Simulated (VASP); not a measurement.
# HfO2 in VASP: notebook

The runs below take HfO2 through single point, relaxation of the atoms, with PBE.

All numbers are computed with VASP 6.6.1; they aren't measurements. Logs are shortened: lines on timing, memory, paths and dates and some standing lists are left out, and cuts for length are marked.

### Step 1. The cell of the first run

The cell holds a slab with vacuum, 6 atoms: a = 3.605 Å, b = 3.605 Å, c = 18.415 Å, α = 90.00°, β = 90.00°, γ = 120.00°.

### Step 2. Single point, PBE

Contents of INCAR:

```
PREC = Accurate
ENCUT = 520
EDIFF = 1E-6
ISMEAR = 0
SIGMA = 0.05
LREAL = F
LASPH = T
NELM = 100
ALGO = Normal
ISIF = 2
LWAVE = F
LCHARG = T
LDIPOL = T
IDIPOL = 3
DIPOL = 0.5 0.5 0.498
GGA = PE
LELF = T
LVHAR = T
LVACPOTAV = T
NBANDS = 31
```

Contents of KPOINTS:

```
Automatic mesh
0
Gamma
  9 9 1
```

Contents of POSCAR:

```
HfO2
1.0
    3.6049267394      0.0000000000      0.0000000000
   -1.8024633697      3.1219581351      0.0000000000
    0.0000000000      0.0000000000     18.4151155359
O Hf
4 2
Direct
    0.0000000000      0.0000000000      0.3801225133
    0.3333333333      0.6666666667      0.4600408378
    0.6666666667      0.3333333333      0.5339888097
    0.0000000000      0.0000000000      0.6167300042
    0.6666666667      0.3333333333      0.4200816755
    0.3333333333      0.6666666667      0.5741947184
```

Potentials or basis: VASP PAW PBE potentials, release 64 (O, Hf_pv).

The run is started by

```
$ cat potpaw_PBE.64/O/POTCAR potpaw_PBE.64/Hf_pv/POTCAR > POTCAR
$ mpirun -np 1 vasp_std > vasp.out
```

OUTCAR:

```text
PREC = Accurate
   ENCUT = 520
   EDIFF = 1E-6
   ISMEAR = 0
   LREAL = F
   LASPH = T
   NELM = 100
   ISIF = 2
   GGA = PE

 ion  position               nearest neighbor table
   1  0.000  0.000  0.380-   5 2.21   5 2.21   5 2.21
   2  0.333  0.667  0.460-   6 2.10   5 2.21   5 2.21   5 2.21
   3  0.667  0.333  0.534-   5 2.10   6 2.21   6 2.21   6 2.21
   4  0.000  0.000  0.617-   6 2.22   6 2.22   6 2.22
   5  0.667  0.333  0.420-   3 2.10   1 2.21   1 2.21   1 2.21   2 2.21   2 2.21   2 2.21   6 3.52
                             6 3.52   6 3.52
   6  0.333  0.667  0.574-   2 2.10   3 2.21   3 2.21   3 2.21   4 2.22   4 2.22   4 2.22   5 3.52
                             5 3.52   5 3.52

  LATTYP: Found a hexagonal cell.
 ALAT       =     3.6049267394
 C/A-ratio  =     5.1083189388

  Lattice vectors:

 A1 = (   3.6049267394,   0.0000000000,   0.0000000000)
 A2 = (  -1.8024633697,   3.1219581351,   0.0000000000)
 A3 = (   0.0000000000,   0.0000000000,  18.4151155359)

Analysis of symmetry for initial positions (statically):
=====================================================================
 Subroutine PRICEL returns:
 Original cell was already a primitive cell.

 Routine SETGRP: Setting up the symmetry group for a
 hexagonal supercell.

 Subroutine GETGRP returns: Found  6 space group operations
 (whereof  6 operations were pure point group operations)
 out of a pool of 24 trial point group operations.

The static configuration has the point symmetry C_3v.

Analysis of symmetry for dynamics (positions and initial velocities):
=====================================================================
 Subroutine PRICEL returns:
 Original cell was already a primitive cell.

 Routine SETGRP: Setting up the symmetry group for a
 hexagonal supercell.

 Subroutine GETGRP returns: Found  6 space group operations
 (whereof  6 operations were pure point group operations)
 out of a pool of 24 trial point group operations.

The dynamic configuration has the point symmetry C_3v.

 Subroutine INISYM returns: Found  6 space group operations
 (whereof  6 operations are pure point group operations),
 and found     1 'primitive' translations

----------------------------------------------------------------------------------------

                                     Primitive cell

  volume of cell :     207.2516

  direct lattice vectors                    reciprocal lattice vectors
     3.604926739  0.000000000  0.000000000     0.277398148  0.160155895  0.000000000
    -1.802463370  3.121958135  0.000000000     0.000000000  0.320311790  0.000000000
     0.000000000  0.000000000 18.415115536     0.000000000  0.000000000  0.054303216

  length of vectors
     3.604926739  3.604926739 18.415115536     0.320311790  0.320311790  0.054303216

  position of ions in fractional coordinates (direct lattice)
     0.000000000  0.000000000  0.380122513
     0.333333333  0.666666667  0.460040838
     0.666666667  0.333333333  0.533988810
     0.000000000  0.000000000  0.616730004
     0.666666667  0.333333333  0.420081676
     0.333333333  0.666666667  0.574194718

  ion indices of the primitive-cell ions
   primitive index   ion index
                 1           1
                 2           2
                 3           3
                 4           4
                 5           5
                 6           6

----------------------------------------------------------------------------------------

 KPOINTS: Automatic mesh

Automatic generation of k-mesh.
 Grid dimensions read from file:
 generate k-points for:    9    9    1

 Generating k-lattice:

  Cartesian coordinates                     Fractional coordinates (reciprocal lattice)
     0.030822016  0.017795099  0.000000000     0.111111111 -0.000000000  0.000000000
     0.000000000  0.035590199  0.000000000     0.000000000  0.111111111  0.000000000
     0.000000000  0.000000000  0.054303216     0.000000000  0.000000000  1.000000000

  Length of vectors
     0.035590199  0.035590199  0.054303216

  Shift w.r.t. Gamma in fractional coordinates (k-lattice)
     0.000000000  0.000000000  0.000000000

 Subroutine IBZKPT returns following result:
 ===========================================

 Found     12 irreducible k-points:

 Following reciprocal coordinates:
            Coordinates               Weight
  0.000000  0.000000  0.000000      1.000000
  0.111111  0.000000  0.000000      6.000000
  0.222222  0.000000  0.000000      6.000000
  0.333333  0.000000  0.000000      6.000000
  0.444444  0.000000  0.000000      6.000000
  0.111111  0.111111  0.000000      6.000000
  0.222222  0.111111  0.000000     12.000000
  0.333333  0.111111  0.000000     12.000000
  0.444444  0.111111  0.000000      6.000000
  0.222222  0.222222  0.000000      6.000000
  0.333333  0.222222  0.000000     12.000000
  0.333333  0.333333  0.000000      2.000000
   k-points           NKPTS =     12   k-points in BZ     NKDIM =     12   number of bands    NBANDS=     31
   number of dos      NEDOS =    301   number of ions     NIONS =      6
   total plane-waves  NPLWV = 109760
   dimension x,y,z NGX =    28 NGY =   28 NGZ =  140
   dimension x,y,z NGXF=    56 NGYF=   56 NGZF=  280
   ions per type =               4   2
   NGX,Y,Z   is equivalent  to a cutoff of  12.91, 12.91, 12.64 a.u.
   NGXF,Y,Z  is equivalent  to a cutoff of  25.83, 25.83, 25.28 a.u.
 SYSTEM =  unknown system
   PREC   = accura    normal or accurate (medium, high low for compatibility)
   ISTART =      0    job   : 0-new  1-cont  2-samecut
   ICHARG =      2    charge: 1-file 2-atom 10-const
   ISPIN  =      1    spin polarized calculation?
   LNONCOLLINEAR =      F non collinear calculations
   LSORBIT =      F    spin-orbit coupling
   LASPH  =      T    aspherical Exc in radial PAW
   ENCUT  =  520.0 eV  38.22 Ry    6.18 a.u.   6.70  6.70 34.24*2*pi/ulx,y,z
   NELM   =    100;   NELMIN=  2; NELMDL= -5     # of ELM steps
   EDIFF  = 0.1E-05   stopping-criterion for ELM
   LREAL  =      F    real-space projection
   EDIFFG = 0.1E-04   stopping-criterion for IOM
   NSW    =      0    number of steps for IOM
   IBRION =     -1    ionic relax: 0-MD 1-quasi-New 2-CG
   NFREE  =      0    steps in history (QN), initial steepest desc. (CG)
   ISIF   =      2    stress and relaxation
   ISYM   =      2    0-nonsym 1-usesym 2-fastsym
   POTIM  = 0.5000    time-step for ionic-motion
   TEBEG  =    0.0;   TEEND  =   0.0 temperature during run
   PSTRESS=    0.0 pullay stress
   NELECT =      44.0000    total number of electrons
   NUPDOWN=      -1.0000    fix difference up-down
   EMIN   =  10.00;   EMAX   =-10.00  energy-range for DOS
   EFERMI =   0.00;   METHOD = LEGACY
   ISMEAR =     0;   SIGMA  =   0.05  broadening in eV -4-tet -1-fermi 0-gaus
   EFERMI_NEDOS =   21; number of points for ismear=-14 and -15
   IALGO  =     38    algorithm
   IMIX   =      4    mixing-type and parameters
     AMIX     =   0.40;   BMIX     =  1.00
     AMIX_MAG =   1.60;   BMIX_MAG =  1.00
  volume/ion in A,a.u.               =      34.54       233.10
  Fermi-wavevector in a.u.,A,eV,Ry     =   0.976622  1.845548 12.977102  0.953790
  Thomas-Fermi vector in A             =   2.107255
   LORBIT       =      0    0 simple, 1 ext, 2 COOP (PROOUT), +10 PAW based schemes
   GGA     = PE    functional components
   LHFCALC =     F    Hartree Fock is set to
   AEXX    =    0.0000 exact exchange contribution
   IVDW    =     0    specifies the selected vdW correction
   LEPSILON=     F    determine dielectric tensor
   LRPA    =     F    only Hartree local field effects (RPA)
 non-spin polarized calculation
 Gauss-broadening in eV      SIGMA  =   0.05
  energy-cutoff  :      520.00
  volume of cell :      207.25
 maximum number of plane-waves:      5625
 NGX is ok and might be reduce to    28
   NGX = 13   NGY = 13   NGZ = 69

 dipolmoment           0.000000      0.000000     -0.000004 electrons x Angstroem

 number of electron      44.0000002 magnetization

 dipolmoment           0.000000      0.000000      0.019461 electrons x Angstroem

 Free energy of the ion-electron system (eV)
  ---------------------------------------------------
  ext. energy  EPLUGINS =         0.00000000
  ---------------------------------------------------
  free energy    TOTEN  =       -59.23958183 eV

  energy without entropy =      -59.23958183  energy(sigma->0) =      -59.23958183

 E-fermi :  -3.0116     XC(G=0):  -4.5442

 val. band max:       -3.3163030124   @ k =   0.3333   0.1111   0.0000
 cond. band min:       1.0796792775   @ k =   0.0000   0.0000   0.0000
 fundamental gap:      4.3959822899
 Fermi energy:        -3.0115504016

 k-point     1 :       0.0000    0.0000    0.0000
  band No.  band energies     occupation
      1     -33.2734      2.00000
      2     -33.0058      2.00000
      3     -32.8221      2.00000
      4     -32.8221      2.00000
      5     -32.7884      2.00000
      6     -32.7884      2.00000
[... 23 lines left out ...]
     30       3.7133      0.00000
     31       4.4695      0.00000

 k-point     2 :       0.1111    0.0000    0.0000
  band No.  band energies     occupation
      1     -33.2636      2.00000
      2     -33.0128      2.00000
      3     -32.8531      2.00000
      4     -32.8296      2.00000
      5     -32.8237      2.00000
      6     -32.7939      2.00000
[... 23 lines left out ...]
     30       3.7631      0.00000
     31       4.5408      0.00000

 k-point     3 :       0.2222    0.0000    0.0000
  band No.  band energies     occupation
      1     -33.2400      2.00000
      2     -33.0433      2.00000
      3     -32.9234      2.00000
      4     -32.9038      2.00000
      5     -32.8483      2.00000
      6     -32.8080      2.00000
[... 295 lines left out ...]
     30       4.3265      0.00000
     31       4.5740      0.00000

 k-point    12 :       0.3333    0.3333    0.0000
  band No.  band energies     occupation
      1     -33.1564      2.00000
      2     -33.1461      2.00000
      3     -33.0331      2.00000
      4     -32.9762      2.00000
      5     -32.9533      2.00000
      6     -32.9470      2.00000
[... 23 lines left out ...]
     30       4.3062      0.00000
     31       4.5168      0.00000

------------------------ aborting loop because EDIFF is reached ----------------------------------------

  FORCE on cell =-STRESS in cart. coord.  units (eV):
  Direction    XX          YY          ZZ          XY          YZ          ZX
  --------------------------------------------------------------------------------------
  -------------------------------------------------------------------------------------
  Total       -8.0041743     -8.0041743     -0.5681033     -0.0000000      0.0000000      0.0000000
  in kB      -61.8769864    -61.8769864     -4.3917737     -0.0000000      0.0000000      0.0000000
  external PRESSURE =     -42.7152489 kB  Pullay stress =       0.0000000 kB

 VOLUME and BASIS-vectors are now :
 -----------------------------------------------------------------------------
  energy-cutoff  :      520.00
  volume of cell :      207.25
      direct lattice vectors                 reciprocal lattice vectors
     3.604926739  0.000000000  0.000000000     0.277398148  0.160155895  0.000000000
    -1.802463370  3.121958135  0.000000000     0.000000000  0.320311790  0.000000000
     0.000000000  0.000000000 18.415115536     0.000000000  0.000000000  0.054303216

 POSITION                                       TOTAL-FORCE (eV/Angst)
 -----------------------------------------------------------------------------------
      0.00000      0.00000      7.00000        -0.000000      0.000000     -0.384682
     -0.00000      2.08131      8.47171         0.000000      0.000000      0.146281
      1.80246      1.04065      9.83347         0.000000      0.000000     -0.011030
      0.00000      0.00000     11.35715        -0.000000      0.000000     -0.097071
      1.80246      1.04065      7.73585        -0.000000     -0.000000      0.519882
     -0.00000      2.08131     10.57386        -0.000000     -0.000000     -0.173381
 -----------------------------------------------------------------------------------
    total drift:                               -0.000000     -0.000000     -0.000772

  FREE ENERGIE OF THE ION-ELECTRON SYSTEM (eV)
  ---------------------------------------------------
  free  energy   TOTEN  =       -59.2395818349 eV

  energy  without entropy=      -59.2395818349  energy(sigma->0) =      -59.23958183

 vacuum level on the upper side and lower side of the slab         3.508         3.196
```

Wall time 2.1 min (1 thread of Intel Xeon Platinum 8259CL at 2.50GHz (Skylake/Cascade Lake), shared host); peak memory 0.34 GiB.

What came out:

```yaml
Free_energy: -59.2396 eV
Largest_force: 0.520 eV/Å
Band_gap_on_the_k_mesh: 4.40 eV, indirect (least direct gap 4.64 eV)
```

Forces on the atoms (eV/Å):
```
O    0.000  0.000 -0.385
O    0.000  0.000  0.146
O    0.000  0.000 -0.011
O    0.000  0.000 -0.097
Hf   0.000  0.000  0.520
Hf   0.000  0.000 -0.173
```

Levels at points of the mesh, in eV from the valence-band top:
```
           k point  band 20  band 21  band 22  band 23  band 24  band 25
(0.00, 0.00, 0.00)    -0.86    -0.37    -0.37     4.40     4.40     4.74
```

Caveat: spin-orbit coupling is left out, which moves the levels of the heavy elements.

[end of part 1 of 2]
